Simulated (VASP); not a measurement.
# SnAs (Fm-3m) in VASP: further runs

Runs on SnAs. Level: PBEsol. Tasks: vibrations by perturbation theory.

All numbers are computed with VASP 6.6.1; they aren't measurements. Logs are shortened: lines on timing, memory, paths and dates and some standing lists are left out, and cuts for length are marked.

### 1 The cell of the first run

Symmetry: Fm-3m, No. 225, cubic system. The conventional cell has a = 5.643 Å, b = 5.643 Å, c = 5.643 Å, α = 90.00°, β = 90.00°, γ = 90.00°. Sn (site symmetry m-3m) has 6 As at 2.82 Å within 3.7 Å. Within 3.7 Å of As (site symmetry m-3m) lie 6 Sn at 2.82 Å.

### 2 Vibrations by perturbation theory, PBEsol

INCAR reads:

```
  ALGO = Normal
  EDIFF = 1E-8
  ENCUT = 500
  GGA = PS
  GGA_COMPAT = F
  IBRION = 8
  ISIF = 2
  ISMEAR = -1
  LASPH = T
  LCHARG = F
  LREAL = F
  LWAVE = F
  NBANDS = 16
  NELM = 120
  NSW = 1
  PREC = Accurate
  SIGMA = 0.1
```

KPOINTS reads:

```
k-points
0
Gamma
  7 7 7
```

POSCAR reads:

```
SnAs
1.0
    0.0000000000      2.8214356672      2.8214356672
    2.8214356672      0.0000000000      2.8214356672
    2.8214356672      2.8214356672      0.0000000000
Sn As
1 1
Direct
    0.0000000000      0.0000000000      0.0000000000
    0.5000000000      0.5000000000      0.5000000000
```

Potentials or basis: VASP PAW PBE potentials, release 64 (Sn_d, As).

The run is started by

```
> cat potpaw_PBE.64/Sn_d/POTCAR potpaw_PBE.64/As/POTCAR > POTCAR
> mpirun -np 1 vasp_std > vasp.out
```

OUTCAR:

```text
EDIFF = 1E-8
   ENCUT = 500
   GGA = PS
   IBRION = 8
   ISIF = 2
   ISMEAR = -1
   LASPH = T
   LREAL = F
   NELM = 120
   NSW = 1
   PREC = Accurate

 ion  position               nearest neighbor table
   1  0.000  0.000  0.000-   2 2.82   2 2.82   2 2.82   2 2.82   2 2.82   2 2.82
   2  0.500  0.500  0.500-   1 2.82   1 2.82   1 2.82   1 2.82   1 2.82   1 2.82

  LATTYP: Found a face centered cubic cell.
 ALAT       =     5.6428713344

  Lattice vectors:

 A1 = (   0.0000000000,   2.8214356672,   2.8214356672)
 A2 = (   2.8214356672,   0.0000000000,   2.8214356672)
 A3 = (   2.8214356672,   2.8214356672,   0.0000000000)

Analysis of symmetry for initial positions (statically):
=====================================================================
 Subroutine PRICEL returns:
 Original cell was already a primitive cell.

 Routine SETGRP: Setting up the symmetry group for a
 face centered cubic supercell.

 Subroutine GETGRP returns: Found 48 space group operations
 (whereof 48 operations were pure point group operations)
 out of a pool of 48 trial point group operations.

The static configuration has the point symmetry O_h .

Analysis of symmetry for dynamics (positions and initial velocities):
=====================================================================
 Subroutine PRICEL returns:
 Original cell was already a primitive cell.

 Routine SETGRP: Setting up the symmetry group for a
 face centered cubic supercell.

 Subroutine GETGRP returns: Found 48 space group operations
 (whereof 48 operations were pure point group operations)
 out of a pool of 48 trial point group operations.

The dynamic configuration has the point symmetry O_h .

 Subroutine INISYM returns: Found 48 space group operations
 (whereof 48 operations are pure point group operations),
 and found     1 'primitive' translations

----------------------------------------------------------------------------------------

[... 532 lines left out ...]
  external PRESSURE =      30.8946420 kB  Pullay stress =       0.0000000 kB

 VOLUME and BASIS-vectors are now :
 -----------------------------------------------------------------------------
  energy-cutoff  :      500.00
  volume of cell :       44.92
      direct lattice vectors                 reciprocal lattice vectors
     0.000000000  2.821435667  2.821435667    -0.177214744  0.177214744  0.177214744
     2.821435667  0.000000000  2.821435667     0.177214744 -0.177214744  0.177214744
     2.821435667  2.821435667  0.000000000     0.177214744  0.177214744 -0.177214744

 POSITION                                       TOTAL-FORCE (eV/Angst)
 -----------------------------------------------------------------------------------
      0.00000      0.00000      0.00000         0.000000      0.000000     -0.000000
      2.82144      2.82144      2.82144         0.000000      0.000000      0.000000
 -----------------------------------------------------------------------------------
    total drift:                               -0.000000      0.000000      0.000000

  FREE ENERGIE OF THE ION-ELECTRON SYSTEM (eV)
  ---------------------------------------------------
  free  energy   TOTEN  =        -9.4981925657 eV

  energy  without entropy=       -9.4722903881  energy(sigma->0) =       -9.48524148

[... ionic steps 2 to 3 ...]

--------------------------------------- Ionic step        4  -------------------------------------------

------------------------ aborting loop because EDIFF is reached ----------------------------------------

[... ionic steps 5 to 6 ...]

--------------------------------------- Ionic step        7  -------------------------------------------

 Free energy of the ion-electron system (eV)
  ---------------------------------------------------
  ---------------------------------------------------
  free energy    TOTEN  =        -0.04339433 eV

  energy without entropy =       -0.04339433

------------------------ aborting loop because EDIFF is reached ----------------------------------------

 INTERNAL STRAIN TENSOR  FOR ION    2  DIRECTION 1   (eV/Angst):
 -----------------------------------------------------------------------------
    -0.04576 -0.00000  0.00000
    -0.00000  0.02891 -0.00000
     0.00000 -0.00000  0.02891

 INTERNAL STRAIN TENSOR FOR ION    2 for displacements in x,y,z  (eV/Angst):
          X           Y           Z          XY          YZ          ZX
  --------------------------------------------------------------------------------
  x     0.00000     0.00000     0.00000     0.00000     0.00000     0.00000
  y     0.00000     0.00000     0.00000     0.00000     0.00000     0.00000
  z     0.00000     0.00000     0.00000     0.00000     0.00000     0.00000

 SECOND DERIVATIVES (NOT SYMMETRIZED)
 ------------------------------------
               1X          1Y          1Z          2X          2Y          2Z
  1X    -2.181237    0.000000    0.000000    2.181237    0.000000    0.000000
  1Y     0.000000   -2.181237    0.000000    0.000000    2.181237    0.000000
  1Z     0.000000    0.000000   -2.181237    0.000000    0.000000    2.181237
  2X     2.164114    0.000000    0.000000   -2.164114    0.000000    0.000000
  2Y     0.000000    2.164114    0.000000    0.000000   -2.164114    0.000000
  2Z     0.000000    0.000000    2.164114    0.000000    0.000000   -2.164114

 Eigenvectors and eigenvalues of the dynamical matrix
 ----------------------------------------------------

   1 f  =    3.398565 THz    21.353814 2PiTHz  113.363929 cm-1    14.055330 meV
             X         Y         Z           dx          dy          dz
      0.000000  0.000000  0.000000     0.623540   -0.000000    0.000000
      2.821436  2.821436  2.821436    -0.781792    0.000000    0.000000
[... 21 lines left out ...]
   6 f/i=    0.006528 THz     0.041018 2PiTHz    0.217759 cm-1     0.026999 meV
             X         Y         Z           dx          dy          dz
      0.000000  0.000000  0.000000    -0.669135    0.377332    0.145181
      2.821436  2.821436  2.821436    -0.533687    0.300951    0.115793

--------------------------------------------------------------------------------------------------------

 ELASTIC MODULI CONTR FROM IONIC RELAXATION (kBar)
 Direction    XX          YY          ZZ          XY          YZ          ZX
 --------------------------------------------------------------------------------
 XX           0.0000      0.0000      0.0000      0.0000      0.0000      0.0000
 YY           0.0000      0.0000      0.0000      0.0000      0.0000      0.0000
 ZZ           0.0000      0.0000      0.0000      0.0000      0.0000      0.0000
 XY           0.0000      0.0000      0.0000      0.0000      0.0000      0.0000
 YZ           0.0000      0.0000      0.0000      0.0000      0.0000      0.0000
 ZX           0.0000      0.0000      0.0000      0.0000      0.0000      0.0000
 --------------------------------------------------------------------------------
```

Wall time 2.2 min (1 thread of Intel Xeon (Emerald Rapids), shared host); peak memory 0.23 GiB.

What came out:

```yaml
Highest_phonon_frequency_at_Γ: 113 cm⁻¹
```

Phonon frequencies in cm⁻¹ (negative: imaginary):
| q point | frequencies |
| --- | --- |
| (0.000, 0.000, 0.000) | 0 0 0 113 113 113 |

Caveat: the cell stands under pressure or tension, which shifts response properties; the PAW data sets were made with another functional, which shifts forces and pressure a little; spin-orbit coupling is left out, which moves the levels of the heavy elements.

### 3 Vibrations by perturbation theory, PBEsol

This run uses another cell than the first one, of 23.38 Å³/atom.

INCAR reads:

```
SYSTEM = SnAs
  PREC = Accurate
  ENCUT = 500
  EDIFF = 1E-8
  ISMEAR = -1
  SIGMA = 0.1
  LREAL = .FALSE.
  LASPH = .TRUE.
  NELM = 120
  ALGO = Normal
  ISIF = 2
  LWAVE = .FALSE.
  LCHARG = .FALSE.
  GGA = PS
  IBRION = 8
  NSW = 1
  GGA_COMPAT = .FALSE.
```

KPOINTS reads:

```
regular mesh
0
G
  7 7 7
  0 0 0
```

POSCAR reads:

```
SnAs
1.0
    0.0000000000      2.8593118065      2.8593118065
    2.8593118065      0.0000000000      2.8593118065
    2.8593118065      2.8593118065      0.0000000000
Sn As
1 1
Direct
    0.0000000000      0.0000000000      0.0000000000
    0.5000000000      0.5000000000      0.5000000000
```

Potentials or basis: VASP PAW PBE potentials, release 64 (Sn_d, As).

The run is started by

```
> cat potpaw_PBE.64/Sn_d/POTCAR potpaw_PBE.64/As/POTCAR > POTCAR
> mpirun -np 1 vasp_std > vasp.out
```

OUTCAR:

```text
SYSTEM = SnAs
   PREC = Accurate
   ENCUT = 500
   EDIFF = 1E-8
   ISMEAR = -1
   LREAL = .FALSE.
   LASPH = .TRUE.
   NELM = 120
   ISIF = 2
   GGA = PS
   IBRION = 8
   NSW = 1

 ion  position               nearest neighbor table
   1  0.000  0.000  0.000-   2 2.86   2 2.86   2 2.86   2 2.86   2 2.86   2 2.86
   2  0.500  0.500  0.500-   1 2.86   1 2.86   1 2.86   1 2.86   1 2.86   1 2.86

  LATTYP: Found a face centered cubic cell.
 ALAT       =     5.7186236130

  Lattice vectors:

 A1 = (   0.0000000000,   2.8593118065,   2.8593118065)
 A2 = (   2.8593118065,   0.0000000000,   2.8593118065)
 A3 = (   2.8593118065,   2.8593118065,   0.0000000000)

Analysis of symmetry for initial positions (statically):
=====================================================================
 Subroutine PRICEL returns:
 Original cell was already a primitive cell.

 Routine SETGRP: Setting up the symmetry group for a
 face centered cubic supercell.

 Subroutine GETGRP returns: Found 48 space group operations
 (whereof 48 operations were pure point group operations)
 out of a pool of 48 trial point group operations.

The static configuration has the point symmetry O_h .

Analysis of symmetry for dynamics (positions and initial velocities):
=====================================================================
 Subroutine PRICEL returns:
 Original cell was already a primitive cell.

 Routine SETGRP: Setting up the symmetry group for a
 face centered cubic supercell.

 Subroutine GETGRP returns: Found 48 space group operations
 (whereof 48 operations were pure point group operations)
 out of a pool of 48 trial point group operations.

The dynamic configuration has the point symmetry O_h .

 Subroutine INISYM returns: Found 48 space group operations
 (whereof 48 operations are pure point group operations),
 and found     1 'primitive' translations

----------------------------------------------------------------------------------------

                                     Primitive cell

  volume of cell :      46.7535

  direct lattice vectors                    reciprocal lattice vectors
     0.000000000  2.859311807  2.859311807    -0.174867253  0.174867253  0.174867253
     2.859311807  0.000000000  2.859311807     0.174867253 -0.174867253  0.174867253
     2.859311807  2.859311807  0.000000000     0.174867253  0.174867253 -0.174867253

  length of vectors
     4.043677536  4.043677536  4.043677536     0.302878966  0.302878966  0.302878966

  position of ions in fractional coordinates (direct lattice)
     0.000000000  0.000000000  0.000000000
     0.500000000  0.500000000  0.500000000

  ion indices of the primitive-cell ions
   primitive index   ion index
                 1           1
                 2           2

[... 135 lines left out ...]
     11      12.4232      0.00000
     12      12.4232      0.00000
     13      12.4232      0.00000
[... 292 lines left out ...]
      2     -14.5038      2.00000
      3     -14.4875      2.00000
      4     -14.4784      2.00000
      5     -14.4615      2.00000
      6      -3.4780      2.00000
      7      -0.3469      2.00000
      8       1.9216      2.00000
      9       2.9459      2.00000
     10       7.1483      0.15340
     11       9.6784      0.00000
     12      12.4890      0.00000
     13      13.6065      0.00000

------------------------ aborting loop because EDIFF is reached ----------------------------------------

  FORCE on cell =-STRESS in cart. coord.  units (eV):
  Direction    XX          YY          ZZ          XY          YZ          ZX
  --------------------------------------------------------------------------------------
  -------------------------------------------------------------------------------------
  Total       -0.0069373     -0.0069373     -0.0069373      0.0000000      0.0000000      0.0000000
  in kB       -0.2377331     -0.2377331     -0.2377331      0.0000000      0.0000000      0.0000000
  external PRESSURE =      -0.2377331 kB  Pullay stress =       0.0000000 kB

 VOLUME and BASIS-vectors are now :
 -----------------------------------------------------------------------------
  energy-cutoff  :      500.00
  volume of cell :       46.75
      direct lattice vectors                 reciprocal lattice vectors
     0.000000000  2.859311807  2.859311807    -0.174867253  0.174867253  0.174867253
     2.859311807  0.000000000  2.859311807     0.174867253 -0.174867253  0.174867253
     2.859311807  2.859311807  0.000000000     0.174867253  0.174867253 -0.174867253

 POSITION                                       TOTAL-FORCE (eV/Angst)
 -----------------------------------------------------------------------------------
      0.00000      0.00000      0.00000        -0.000000      0.000000      0.000000
      2.85931      2.85931      2.85931         0.000000      0.000000     -0.000000
 -----------------------------------------------------------------------------------
    total drift:                               -0.000000      0.000000      0.000000

  FREE ENERGIE OF THE ION-ELECTRON SYSTEM (eV)
  ---------------------------------------------------
  free  energy   TOTEN  =        -9.5155251828 eV

  energy  without entropy=       -9.4878497944  energy(sigma->0) =       -9.50168749

[... ionic steps 2 to 3 ...]

--------------------------------------- Ionic step        4  -------------------------------------------

------------------------ aborting loop because EDIFF is reached ----------------------------------------

[... ionic steps 5 to 6 ...]

--------------------------------------- Ionic step        7  -------------------------------------------

 Free energy of the ion-electron system (eV)
  ---------------------------------------------------
  ---------------------------------------------------
  free energy    TOTEN  =        -0.04347592 eV

  energy without entropy =       -0.04347592

------------------------ aborting loop because EDIFF is reached ----------------------------------------

 INTERNAL STRAIN TENSOR  FOR ION    2  DIRECTION 1   (eV/Angst):
 -----------------------------------------------------------------------------
    -0.04351  0.00000  0.00000
     0.00000  0.02827 -0.00000
     0.00000 -0.00000  0.02827

 INTERNAL STRAIN TENSOR FOR ION    2 for displacements in x,y,z  (eV/Angst):
          X           Y           Z          XY          YZ          ZX
  --------------------------------------------------------------------------------
  x     0.00000     0.00000     0.00000     0.00000     0.00000     0.00000
  y     0.00000     0.00000     0.00000     0.00000     0.00000     0.00000
  z     0.00000     0.00000     0.00000     0.00000     0.00000     0.00000

 SECOND DERIVATIVES (NOT SYMMETRIZED)
 ------------------------------------
               1X          1Y          1Z          2X          2Y          2Z
  1X    -1.477096    0.000000    0.000000    1.477096    0.000000    0.000000
  1Y     0.000000   -1.477096    0.000000    0.000000    1.477096    0.000000
  1Z     0.000000    0.000000   -1.477096    0.000000    0.000000    1.477096
  2X     1.513253    0.000000    0.000000   -1.513253    0.000000    0.000000
  2Y     0.000000    1.513253    0.000000    0.000000   -1.513253    0.000000
  2Z     0.000000    0.000000    1.513253    0.000000    0.000000   -1.513253

 Eigenvectors and eigenvalues of the dynamical matrix
 ----------------------------------------------------

   1 f  =    2.824472 THz    17.746684 2PiTHz   94.214260 cm-1    11.681074 meV
             X         Y         Z           dx          dy          dz
      0.000000  0.000000  0.000000    -0.617428    0.000000    0.000000
      2.859312  2.859312  2.859312     0.786627    0.000000    0.000000
[... 21 lines left out ...]
   6 f/i=    0.016587 THz     0.104220 2PiTHz    0.553288 cm-1     0.068599 meV
             X         Y         Z           dx          dy          dz
      0.000000  0.000000  0.000000     0.000000    0.000000    0.786627
      2.859312  2.859312  2.859312     0.000000    0.000000    0.617428

--------------------------------------------------------------------------------------------------------

 ELASTIC MODULI CONTR FROM IONIC RELAXATION (kBar)
 Direction    XX          YY          ZZ          XY          YZ          ZX
 --------------------------------------------------------------------------------
 XX           0.0000      0.0000      0.0000      0.0000      0.0000      0.0000
 YY           0.0000      0.0000      0.0000      0.0000      0.0000      0.0000
 ZZ           0.0000      0.0000      0.0000      0.0000      0.0000      0.0000
 XY           0.0000      0.0000      0.0000      0.0000      0.0000      0.0000
 YZ           0.0000      0.0000      0.0000      0.0000      0.0000      0.0000
 ZX           0.0000      0.0000      0.0000      0.0000      0.0000      0.0000
 --------------------------------------------------------------------------------
```

OSZICAR:

```text
N       E                     dE             d eps       ncg     rms          rms(c)
DAV:   1     0.116665031503E+03    0.11667E+03   -0.91457E+03   525   0.175E+03
DAV:   2    -0.157816407046E+00   -0.11682E+03   -0.11384E+03   520   0.390E+02
DAV:   3    -0.940356421320E+01   -0.92457E+01   -0.91288E+01   695   0.992E+01
[... 38 lines left out ...]
RMM:   6    -0.434788616020E-01    0.11068E-04   -0.93865E-08  1958   0.258E-03    0.932E-04
RMM:   7    -0.434759931710E-01    0.28684E-05   -0.83824E-09  1965   0.739E-04    0.659E-05
RMM:   8    -0.434759410316E-01    0.52139E-07    0.35688E-09  2027   0.201E-04    0.294E-05
RMM:   9    -0.434759354577E-01    0.55738E-08    0.21264E-07  2057   0.769E-05    0.528E-06
RMM:  10    -0.434759229631E-01    0.12495E-07   -0.65418E-08  2090   0.264E-05    0.273E-06
RMM:  11    -0.434759209065E-01    0.20566E-08   -0.13073E-08  1893   0.162E-05    0.540E-07
 Linear response finished
```

stdout:

```text
POSCAR found type information on POSCAR SnAs
 POSCAR found :  2 types and       2 ions
 scaLAPACK will be used
 -----------------------------------------------------------------------------
|                                                                             |
|                                                                             |
|     You enforced a specific xc type in the INCAR file but a different       |
|     I HOPE YOU KNOW WHAT YOU ARE DOING!                                     |
|                                                                             |
 -----------------------------------------------------------------------------

 LDA part: xc-table for (Slater+PW92), standard interpolation
 POSCAR, INCAR and KPOINTS ok, starting setup
 FFT: planning ... GRIDC
 FFT: planning ... GRID_SOFT
 FFT: planning ... GRID
 WAVECAR not read
 entering main loop
 Linear response reoptimize wavefunctions to high precision
 Linear response DOF=           2
 Linear response progress:
 first order change of Fermi-energy  -0.21478E-03
 force on displaced ion       1 direction 1 :  -1.477   0.000   0.000
 Linear response progress:
 first order change of Fermi-energy   0.40113E-03
 force on displaced ion       2 direction 1 :  -1.513   0.000   0.000
 Linear response finished
```

Wall time 1.9 min (1 thread of Intel Xeon 8481C, shared host); peak memory 0.23 GiB.

Results:

```
Highest phonon frequency at Γ : 94 cm⁻¹
```

Phonon frequencies in cm⁻¹ (negative: imaginary):
```csv
q point,frequencies
"(0.000, 0.000, 0.000)",-1 -1 -1 94 94 94
```

Caveat: the PAW data sets were made with another functional, which shifts forces and pressure a little; spin-orbit coupling is left out, which moves the levels of the heavy elements.
